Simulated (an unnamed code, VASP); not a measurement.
# Ca2Se3O8 (P-1): VASP beside the unnamed code, part 3 of 3

Aim: how closely do two programs agree when they are given the same cell, functional and k mesh? Of the first pair: The structure shown is the start of the unnamed-code relaxation below; VASP solves that cell, so the two are compared at the walk's first step.

VASP 6.6.1 and the unnamed code.

So far. Step 3 (VASP: single point, r2SCAN, start cell, pair 1): The run ends at a pressure of 0.06 GPa, with forces up to 0.022 eV/Å.

**6. VASP: single point, r2SCAN, relaxed cell, pair 2**

Level of this step: r2SCAN; plane waves and PAW (Ca_sv, Se, O) (VASP).

The same cell, functional, mesh and smearing now go to VASP, with its own data sets.

Contents of INCAR:

```
SYSTEM = Ca2Se3O8
PREC = Accurate
ENCUT = 660
EDIFF = 1E-06
NELM = 120
ISMEAR = -1
SIGMA = 0.01
LREAL = .FALSE.
ALGO = Normal
METAGGA = R2SCAN
LASPH = .TRUE.
NBANDS = 104
LORBIT = 11
LWAVE = .FALSE.
LCHARG = .FALSE.
ISIF = 2
GGA_COMPAT = .FALSE.
EFERMI = MIDGAP
LMIXTAU = .TRUE.
KPAR = 4
```

Contents of POSCAR:

```
Ca2Se3O8
1.0
    5.5211301940     -0.0059226732      0.0034494306
   -1.0424436229      8.1841300557     -0.0135996011
   -0.9056245052     -0.5287518355      8.6624992514
Ca Se O
4 6 16
Direct
    0.2920843965      0.1608463852      0.9619131994
    0.7079156035      0.8391536148      0.0380868006
    0.2420840773      0.9557581745      0.3474318809
    0.7579159227      0.0442418255      0.6525681191
    0.8242968340      0.1898951136      0.2396501591
    0.1757031660      0.8101048864      0.7603498409
    0.2269673701      0.5563403208      0.1823458693
    0.7730326299      0.4436596792      0.8176541307
    0.2749564723      0.3226340830      0.5793333271
    0.7250435277      0.6773659170      0.4206666729
    0.5485506076      0.8146482096      0.4781897261
    0.4514493924      0.1853517904      0.5218102739
    0.8673231793      0.7667698988      0.2798971840
    0.1326768207      0.2332301012      0.7201028160
    0.4945911811      0.4778450095      0.6887935029
    0.5054088189      0.5221549905      0.3112064971
    0.6818687967      0.2547550992      0.8699713812
    0.3181312033      0.7452449008      0.1300286188
    0.7482046022      0.5729236576      0.9627923838
    0.2517953978      0.4270763424      0.0372076162
    0.0887078916      0.8732003580      0.5842045460
    0.9112921084      0.1267996420      0.4157954540
    0.4514602488      0.9264991794      0.8211124720
    0.5485397512      0.0735008206      0.1788875280
    0.9903310491      0.9178055655      0.8599645191
    0.0096689509      0.0821944345      0.1400354809
```

Contents of KPOINTS:

```
Automatic mesh
0
Gamma
5 4 3
0 0 0
```

The projector-augmented-wave data sets are Ca_sv, Se and O (PBE family, release 64).

Launch:

```bash
mpirun -np 4 vasp_std
```

The program printed:

```text
[banner, memory and clock lines left out]
running    4 mpi-ranks, on    1 nodes
[...]
[... a notice as in an earlier step ...]

 [... a notice as in an earlier step ...]

 LDA part: xc-table for (None), standard interpolation
 POSCAR, INCAR and KPOINTS ok, starting setup
[...]
entering main loop
       N       E                     dE             d eps       ncg     rms          rms(c)
DAV:   1     0.170525464811E+04    0.17053E+04   -0.10201E+05  6448   0.194E+03
DAV:   2    -0.137352054551E+03   -0.18426E+04   -0.17895E+04  7848   0.464E+02
DAV:   3    -0.326188096745E+03   -0.18884E+03   -0.18786E+03  7944   0.148E+02
DAV:   4    -0.334473867003E+03   -0.82858E+01   -0.82600E+01  9952   0.280E+01
[...]
DAV:  21    -0.255576374214E+03    0.64334E-05   -0.24534E-06  5096   0.812E-03    0.128E-03
DAV:  22    -0.255576381131E+03   -0.69171E-05   -0.24391E-06  4592   0.788E-03    0.497E-04
DAV:  23    -0.255576381446E+03   -0.31556E-06   -0.38661E-07  4040   0.338E-03
   1 F= -.25557638E+03 E0= -.25557638E+03  d E =0.000000E+00
```

Parts of OUTCAR (step 6):

```text
  Total        1.7873874      2.5388401      2.3888827     -0.1339546      0.1960623     -0.4621640
  in kB        7.3174295     10.3938207      9.7799063     -0.5484002      0.8026645     -1.8920647
  external PRESSURE =       9.1637188 kB  Pullay stress =       0.0000000 kB

 POSITION                                       TOTAL-FORCE (eV/Angst)
 -----------------------------------------------------------------------------------
      0.57383      0.80604      8.33139         0.011023     -0.018050      0.012644
      2.99923      6.84341      0.32096        -0.011023      0.018050     -0.012644
      0.02561      7.63691      2.99747         0.016477     -0.002613     -0.011077
      3.54745      0.01255      5.65488        -0.016477      0.002613      0.011077
      4.13606      1.42253      2.07623        -0.049082      0.363874     -0.065991
     -0.56300      6.22693      6.57612         0.049082     -0.363874      0.065991
      0.50803      4.45540      1.57279        -0.215390     -0.066432      0.320063
      3.06504      3.19405      7.07956         0.215390      0.066432     -0.320063
      0.65708      2.33253      5.01504        -0.133184      0.295234     -0.197230
      2.91598      5.31693      3.63731         0.133184     -0.295234      0.197230
      1.74633      6.41109      4.13313        -0.183944      0.157704      0.066423
      1.82673      1.23836      4.51922         0.183944     -0.157704     -0.066423
      3.73581      6.12221      2.41717         0.119086      0.108677     -0.177853
     -0.16275      1.52724      6.23518        -0.119086     -0.108677      0.177853
[...]
-----------------------------------------------------------------------------------
    total drift:                               -0.000000      0.000000     -0.000000

  FREE ENERGIE OF THE ION-ELECTRON SYSTEM (eV)
  ---------------------------------------------------
  free  energy   TOTEN  =      -255.5763814462 eV

  energy  without entropy=     -255.5763814462  energy(sigma->0) =     -255.57638145

[... 1 part as in an earlier step ...]

[... 2 further parts left out ...]
[key lines of the parts left out:]
E-fermi :   3.0832
```

The run ends at a pressure of 0.92 GPa, with forces up to 0.39 eV/Å.

**7. Differences**

What differs besides the data sets and the points named for the pairs above, as far as they apply: the data sets hold 232 valence electrons in the unnamed code (on its PAW soft_1 files) and 172 in VASP; the cutoff is 500 eV in the unnamed code and 660 eV in VASP; the unnamed code's pressure holds a Pulay correction, VASP's none. Total energies have different zeros and are not compared.

Both answers:

```csv
quantity,unnamed code,VASP,difference
pressure (GPa),0.01,0.92,-0.91
gap on the k mesh (eV),3.964,3.950,+0.014
```

Forces on 7 of the 26 atoms, those with the largest forces and the largest differences (eV/Å; atoms numbered as in POSCAR):

```csv
atom,"unnamed code x, y, z","VASP x, y, z"
Se5,"0.004, 0.005, 0.001","-0.049, 0.364, -0.066"
Se6,"-0.004, -0.005, -0.001","0.049, -0.364, 0.066"
Se7,"-0.005, 0.005, -0.002","-0.215, -0.066, 0.320"
Se8,"0.005, -0.005, 0.002","0.215, 0.066, -0.320"
Se9,"0.005, 0.006, 0.005","-0.133, 0.295, -0.197"
Se10,"-0.005, -0.006, -0.005","0.133, -0.295, 0.197"
O19,"0.002, 0.002, 0.000","-0.079, 0.172, 0.252"
```

The forces differ by 147 meV/Å r.m.s., where the r.m.s. force is 0.004 eV/Å in the unnamed code and 0.148 eV/Å in VASP: the atoms lie near their places of rest in the unnamed code, so a percentage would say little (all taken over all components). A gap on the mesh is an upper bound, since the band edges may lie between its points.

**8. What came out**

```json
{
  "r.m.s. force difference (single point, r2SCAN, start cell, pair 1)": "145 meV/Å",
  "r.m.s. force difference (single point, r2SCAN, relaxed cell, pair 2)": "147 meV/Å",
  "difference in pressure (single point, r2SCAN, relaxed cell, pair 2)": "-0.91 GPa"
}
```

**Reading.** The r.m.s. force difference is 147 meV/Å (single point, r2SCAN, relaxed cell, pair 2), beyond the 12 meV/Å picked in this series as the mark of a large difference. The data sets hold unlike numbers of valence electrons (232 in the unnamed code and 172 in VASP), so part of the differences may come from the potentials. What causes the difference of the single point, r2SCAN, start cell, pair 1 pair stays open here. What causes the difference of the single point, r2SCAN, relaxed cell, pair 2 pair stays open here. Such differences can come from data sets, numerical settings and the points named under the comparisons, not from the functional's error against experiment.

[Lines on the potential files, build, host, timing and source positions are cut from VASP's logs without a mark.]

[Logs are printed without paths, hosts, clocks, repeated set-up lines and the standing remarks that a program may print on its own settings, such as how far it seeks lower states.]

[Hosts, paths, dates, database ids (printed as entryN), source tags and the programs' standing remarks are cut or masked in the printed files.]

[VASP runs that did not converge can be left out without a line of their own.]
